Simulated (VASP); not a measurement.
# ZnNi (Pm-3m) in VASP: single point with PBEsol

Aim: the single point of ZnNi with PBEsol.

Everything below comes from runs of VASP 6.6.1. Logs are shortened: lines on timing, memory, paths and dates and some standing lists are left out, and cuts for length are marked.

### 1 The cell of the first run

Symmetry: Pm-3m, No. 221, cubic system. Conventional cell: a = 2.908 Å, b = 2.908 Å, c = 2.908 Å, α = 90.00°, β = 90.00°, γ = 90.00°. Within 3.3 Å of Zn (site symmetry m-3m) lie 8 Ni at 2.52 Å and 6 Zn at 2.91 Å. Within 3.3 Å of Ni (site symmetry m-3m) lie 8 Zn at 2.52 Å and 6 Ni at 2.91 Å.

### 2 Single point, PBEsol, collinear spin, ferromagnetic start

Contents of INCAR:

```
SYSTEM = ZnNi
PREC = Accurate
ENCUT = 600
EDIFF = 1E-6
ISMEAR = 0
SIGMA = 0.05
LREAL = .FALSE.
LASPH = .TRUE.
NELM = 200
ALGO = Normal
ISIF = 2
LWAVE = .FALSE.
LCHARG = .FALSE.
ISPIN = 2
MAGMOM = 0 1.5
LORBIT = 11
LMAXMIX = 4
GGA = PS
NBANDS = 22
GGA_COMPAT = .FALSE.
```

Contents of KPOINTS:

```
regular mesh
0
G
  7 7 7
  0 0 0
```

Contents of POSCAR:

```
ZnNi
1.0
    2.9083000000      0.0000000000      0.0000000000
    0.0000000000      2.9083000000      0.0000000000
    0.0000000000      0.0000000000      2.9083000000
Zn Ni
1 1
Direct
    0.5000000000      0.5000000000      0.5000000000
    0.0000000000      0.0000000000      0.0000000000
```

Potentials or basis: VASP PAW PBE potentials, release 64 (Zn, Ni).

Launch:

```bash
cat potpaw_PBE.64/Zn/POTCAR potpaw_PBE.64/Ni/POTCAR > POTCAR
mpirun -np 1 vasp_std > vasp.out
```

OUTCAR:

```text
SYSTEM = ZnNi
   PREC = Accurate
   ENCUT = 600
   EDIFF = 1E-6
   ISMEAR = 0
   LREAL = .FALSE.
   LASPH = .TRUE.
   NELM = 200
   ISIF = 2
   ISPIN = 2
   LORBIT = 11
   GGA = PS

 ion  position               nearest neighbor table
   1  0.500  0.500  0.500-   2 2.52   2 2.52   2 2.52   2 2.52   2 2.52   2 2.52   2 2.52   2 2.52

   2  0.000  0.000  0.000-   1 2.52   1 2.52   1 2.52   1 2.52   1 2.52   1 2.52   1 2.52   1 2.52

  LATTYP: Found a simple cubic cell.
 ALAT       =     2.9083000000

  Lattice vectors:

 A1 = (   2.9083000000,   0.0000000000,   0.0000000000)
 A2 = (   0.0000000000,   2.9083000000,   0.0000000000)
 A3 = (   0.0000000000,   0.0000000000,   2.9083000000)

Analysis of symmetry for initial positions (statically):
=====================================================================
 Subroutine PRICEL returns:
 Original cell was already a primitive cell.

 Routine SETGRP: Setting up the symmetry group for a
 simple cubic supercell.

 Subroutine GETGRP returns: Found 48 space group operations
 (whereof 48 operations were pure point group operations)
 out of a pool of 48 trial point group operations.

The static configuration has the point symmetry O_h .

Analysis of symmetry for dynamics (positions and initial velocities):
=====================================================================
 Subroutine PRICEL returns:
 Original cell was already a primitive cell.

 Routine SETGRP: Setting up the symmetry group for a
 simple cubic supercell.

 Subroutine GETGRP returns: Found 48 space group operations
 (whereof 48 operations were pure point group operations)
 out of a pool of 48 trial point group operations.

The dynamic configuration has the point symmetry O_h .

Analysis of structural, dynamic, and magnetic symmetry:
=====================================================================
 Subroutine PRICEL returns:
 Original cell was already a primitive cell.

 Routine SETGRP: Setting up the symmetry group for a
 simple cubic supercell.

 Subroutine GETGRP returns: Found 48 space group operations
 (whereof 48 operations were pure point group operations)
 out of a pool of 48 trial point group operations.

The overall configuration has the point symmetry O_h .

 Subroutine INISYM returns: Found 48 space group operations
 (whereof 48 operations are pure point group operations),
 and found     1 'primitive' translations

----------------------------------------------------------------------------------------

                                     Primitive cell

  volume of cell :      24.5990

  direct lattice vectors                    reciprocal lattice vectors
     2.908300000  0.000000000  0.000000000     0.343843482  0.000000000  0.000000000
     0.000000000  2.908300000  0.000000000     0.000000000  0.343843482  0.000000000
     0.000000000  0.000000000  2.908300000     0.000000000  0.000000000  0.343843482

  length of vectors
     2.908300000  2.908300000  2.908300000     0.343843482  0.343843482  0.343843482

  position of ions in fractional coordinates (direct lattice)
     0.500000000  0.500000000  0.500000000
     0.000000000  0.000000000  0.000000000

  ion indices of the primitive-cell ions
   primitive index   ion index
                 1           1
                 2           2

----------------------------------------------------------------------------------------

 KPOINTS: regular mesh

Automatic generation of k-mesh.
 Grid dimensions read from file:
 generate k-points for:    7    7    7

 Generating k-lattice:

  Cartesian coordinates                     Fractional coordinates (reciprocal lattice)
     0.049120497  0.000000000  0.000000000     0.142857143  0.000000000  0.000000000
     0.000000000  0.049120497  0.000000000     0.000000000  0.142857143  0.000000000
     0.000000000  0.000000000  0.049120497     0.000000000  0.000000000  0.142857143

  Length of vectors
     0.049120497  0.049120497  0.049120497

  Shift w.r.t. Gamma in fractional coordinates (k-lattice)
     0.000000000  0.000000000  0.000000000

 Subroutine IBZKPT returns following result:
 ===========================================

 Found     20 irreducible k-points:

 Following reciprocal coordinates:
            Coordinates               Weight
  0.000000  0.000000  0.000000      1.000000
  0.142857  0.000000  0.000000      6.000000
  0.285714  0.000000  0.000000      6.000000
  0.428571  0.000000  0.000000      6.000000
  0.142857  0.142857  0.000000     12.000000
  0.285714  0.142857  0.000000     24.000000
[... 12 lines left out ...]
  0.428571  0.428571  0.285714     24.000000
  0.428571  0.428571  0.428571      8.000000
   k-points           NKPTS =     20   k-points in BZ     NKDIM =     20   number of bands    NBANDS=     22
   number of dos      NEDOS =    301   number of ions     NIONS =      2
   total plane-waves  NPLWV =  13824
   dimension x,y,z NGX =    24 NGY =   24 NGZ =   24
   dimension x,y,z NGXF=    48 NGYF=   48 NGZF=   48
   ions per type =               1   1
   NGX,Y,Z   is equivalent  to a cutoff of  13.72, 13.72, 13.72 a.u.
   NGXF,Y,Z  is equivalent  to a cutoff of  27.44, 27.44, 27.44 a.u.
 SYSTEM =  ZnNi
   PREC   = accura    normal or accurate (medium, high low for compatibility)
   ISTART =      0    job   : 0-new  1-cont  2-samecut
   ICHARG =      2    charge: 1-file 2-atom 10-const
   ISPIN  =      2    spin polarized calculation?
   LNONCOLLINEAR =      F non collinear calculations
   LSORBIT =      F    spin-orbit coupling
   LASPH  =      T    aspherical Exc in radial PAW
   ENCUT  =  600.0 eV  44.10 Ry    6.64 a.u.   5.81  5.81  5.81*2*pi/ulx,y,z
   NELM   =    200;   NELMIN=  2; NELMDL= -5     # of ELM steps
   EDIFF  = 0.1E-05   stopping-criterion for ELM
   LREAL  =      F    real-space projection
   EDIFFG = 0.1E-04   stopping-criterion for IOM
   NSW    =      0    number of steps for IOM
   IBRION =     -1    ionic relax: 0-MD 1-quasi-New 2-CG
   NFREE  =      0    steps in history (QN), initial steepest desc. (CG)
   ISIF   =      2    stress and relaxation
   ISYM   =      2    0-nonsym 1-usesym 2-fastsym
   POTIM  = 0.5000    time-step for ionic-motion
   TEBEG  =    0.0;   TEEND  =   0.0 temperature during run
   PSTRESS=    0.0 pullay stress
   NELECT =      22.0000    total number of electrons
   NUPDOWN=      -1.0000    fix difference up-down
   EMIN   =  10.00;   EMAX   =-10.00  energy-range for DOS
   EFERMI =   0.00;   METHOD = LEGACY
   ISMEAR =     0;   SIGMA  =   0.05  broadening in eV -4-tet -1-fermi 0-gaus
   EFERMI_NEDOS =   21; number of points for ismear=-14 and -15
   IALGO  =     38    algorithm
   IMIX   =      4    mixing-type and parameters
     AMIX     =   0.40;   BMIX     =  1.00
     AMIX_MAG =   1.60;   BMIX_MAG =  1.00
  volume/ion in A,a.u.               =      12.30        83.00
  Fermi-wavevector in a.u.,A,eV,Ry     =   1.577284  2.980634 33.848905  2.487824
  Thomas-Fermi vector in A             =   2.677989
   LORBIT       =     11    0 simple, 1 ext, 2 COOP (PROOUT), +10 PAW based schemes
   GGA     = PS    functional components
   LHFCALC =     F    Hartree Fock is set to
   AEXX    =    0.0000 exact exchange contribution
   IVDW    =     0    specifies the selected vdW correction
   LEPSILON=     F    determine dielectric tensor
   LRPA    =     F    only Hartree local field effects (RPA)
 spin polarized calculation
 Gauss-broadening in eV      SIGMA  =   0.05
  energy-cutoff  :      600.00
  volume of cell :       24.60
 maximum number of plane-waves:       830
 NGX is ok and might be reduce to    24
   NGX = 11   NGY = 11   NGZ = 11

 number of electron      21.9999998 magnetization       0.0239703

 Free energy of the ion-electron system (eV)
  ---------------------------------------------------
  ext. energy  EPLUGINS =         0.00000000
  ---------------------------------------------------
  free energy    TOTEN  =        -8.19015121 eV

  energy without entropy =       -8.18828466  energy(sigma->0) =       -8.18921793

 E-fermi :   5.7325     XC(G=0): -12.7781

 val. band max:        5.7075428890   @ k =   0.4286   0.1429   0.0000
 cond. band min:       5.7392000611   @ k =   0.4286   0.1429   0.0000
 fundamental gap:      0.0316571721
 Fermi energy:         5.7324709459

 spin component 1

 k-point     1 :       0.0000    0.0000    0.0000
  band No.  band energies     occupation
      1      -4.2195      1.00000
      2      -1.7368      1.00000
      3      -1.7368      1.00000
      4      -0.9841      1.00000
      5      -0.9841      1.00000
      6      -0.9841      1.00000
[... 14 lines left out ...]
     21      32.2889      0.00000
     22      32.2889      0.00000

 k-point     2 :       0.1429    0.0000    0.0000
  band No.  band energies     occupation
      1      -3.8418      1.00000
      2      -1.6938      1.00000
      3      -1.6521      1.00000
      4      -1.0185      1.00000
      5      -1.0185      1.00000
      6      -0.9688      1.00000
[... 14 lines left out ...]
     21      29.1424      0.00000
     22      31.4396      0.00000

 k-point     3 :       0.2857    0.0000    0.0000
  band No.  band energies     occupation
      1      -2.7959      1.00000
      2      -1.5950      1.00000
      3      -1.3885      1.00000
      4      -1.0949      1.00000
      5      -1.0949      1.00000
      6      -0.9341      1.00000
[... 14 lines left out ...]
     21      27.7569      0.00000
     22      32.7471      0.00000
[... 376 lines left out ...]
 k-point    19 :       0.4286    0.4286    0.2857
  band No.  band energies     occupation
      1      -1.6950      1.00000
      2      -1.4658      1.00000
      3      -1.4603      1.00000
      4      -1.0427      1.00000
      5      -0.7392      1.00000
      6       2.0245      1.00000
[... 14 lines left out ...]
     21      36.5565      0.00000
     22      36.7143      0.00000

 k-point    20 :       0.4286    0.4286    0.4286
  band No.  band energies     occupation
      1      -1.6146      1.00000
      2      -1.5705      1.00000
      3      -1.5705      1.00000
      4      -0.7337      1.00000
      5      -0.7337      1.00000
      6       2.3707      1.00000
[... 14 lines left out ...]
     21      39.7787      0.00000
     22      40.8087      0.00000
 Fermi energy:         5.7324709459

 spin component 2

 k-point     1 :       0.0000    0.0000    0.0000
  band No.  band energies     occupation
      1      -4.2181      1.00000
      2      -1.7361      1.00000
      3      -1.7361      1.00000
      4      -0.9842      1.00000
      5      -0.9842      1.00000
      6      -0.9842      1.00000
[... 14 lines left out ...]
     21      32.2946      0.00000
     22      32.2946      0.00000

 k-point     2 :       0.1429    0.0000    0.0000
  band No.  band energies     occupation
      1      -3.8405      1.00000
      2      -1.6933      1.00000
      3      -1.6515      1.00000
      4      -1.0187      1.00000
      5      -1.0187      1.00000
      6      -0.9690      1.00000
[... 14 lines left out ...]
     21      29.1461      0.00000
     22      31.4421      0.00000

 k-point     3 :       0.2857    0.0000    0.0000
  band No.  band energies     occupation
      1      -2.7946      1.00000
      2      -1.5948      1.00000
      3      -1.3878      1.00000
      4      -1.0951      1.00000
      5      -1.0951      1.00000
      6      -0.9344      1.00000
[... 14 lines left out ...]
     21      27.7606      0.00000
     22      32.7491      0.00000
[... 376 lines left out ...]
 k-point    19 :       0.4286    0.4286    0.2857
  band No.  band energies     occupation
      1      -1.6950      1.00000
      2      -1.4659      1.00000
      3      -1.4603      1.00000
      4      -1.0427      1.00000
      5      -0.7395      1.00000
      6       2.0318      1.00000
[... 14 lines left out ...]
     21      36.5577      0.00000
     22      36.7149      0.00000

 k-point    20 :       0.4286    0.4286    0.4286
  band No.  band energies     occupation
      1      -1.6148      1.00000
      2      -1.5707      1.00000
      3      -1.5707      1.00000
      4      -0.7339      1.00000
      5      -0.7339      1.00000
      6       2.3801      1.00000
[... 14 lines left out ...]
     21      39.7785      0.00000
     22      40.8094      0.00000

------------------------ aborting loop because EDIFF is reached ----------------------------------------

  FORCE on cell =-STRESS in cart. coord.  units (eV):
  Direction    XX          YY          ZZ          XY          YZ          ZX
  --------------------------------------------------------------------------------------
  -------------------------------------------------------------------------------------
  Total       -1.4673733     -1.4673733     -1.4673733      0.0000000      0.0000000      0.0000000
  in kB      -95.5726420    -95.5726420    -95.5726420      0.0000000      0.0000000      0.0000000
  external PRESSURE =     -95.5726420 kB  Pullay stress =       0.0000000 kB

 VOLUME and BASIS-vectors are now :
 -----------------------------------------------------------------------------
  energy-cutoff  :      600.00
  volume of cell :       24.60
      direct lattice vectors                 reciprocal lattice vectors
     2.908300000  0.000000000  0.000000000     0.343843482  0.000000000  0.000000000
     0.000000000  2.908300000  0.000000000     0.000000000  0.343843482  0.000000000
     0.000000000  0.000000000  2.908300000     0.000000000  0.000000000  0.343843482

 POSITION                                       TOTAL-FORCE (eV/Angst)
 -----------------------------------------------------------------------------------
      1.45415      1.45415      1.45415         0.000000      0.000000      0.000000
      0.00000      0.00000      0.00000         0.000000      0.000000      0.000000
 -----------------------------------------------------------------------------------
    total drift:                                0.000000      0.000000     -0.000000

  FREE ENERGIE OF THE ION-ELECTRON SYSTEM (eV)
  ---------------------------------------------------
  free  energy   TOTEN  =        -8.1901512072 eV

  energy  without entropy=       -8.1882846611  energy(sigma->0) =       -8.18921793

 total charge

# of ion       s       p       d       tot
------------------------------------------
    1        0.601   0.538   9.746  10.885
    2        0.416   0.408   8.421   9.245
--------------------------------------------------
tot          1.017   0.946  18.167  20.131

 magnetization (x)

# of ion       s       p       d       tot
------------------------------------------
    1        0.000   0.000  -0.000  -0.000
    2        0.002  -0.000   0.024   0.025
--------------------------------------------------
tot          0.002  -0.000   0.023   0.025
```

It took 45 s on 1 thread of Intel Xeon 8259CL, shared host; peak memory 0.16 GiB.

Results:

```yaml
Free_energy: -8.1902 eV
Pressure: -9.6 GPa
Band_gap_on_the_k_mesh: zero (filled and empty bands overlap)
Net_moment: 0.02 μB per cell
Site_moments: Zn -0.00; Ni +0.03 μB
Valence_electrons_inside_the_program's_atomic_spheres: Zn 10.88; Ni 9.24
```

Caveat: the cell stands under tension; the moments typed at the start vanished in this run; the PAW data sets were made with another functional, which shifts forces and pressure a little.

The gap in the log of VASP goes by the Fermi energy; the results here count the filled bands.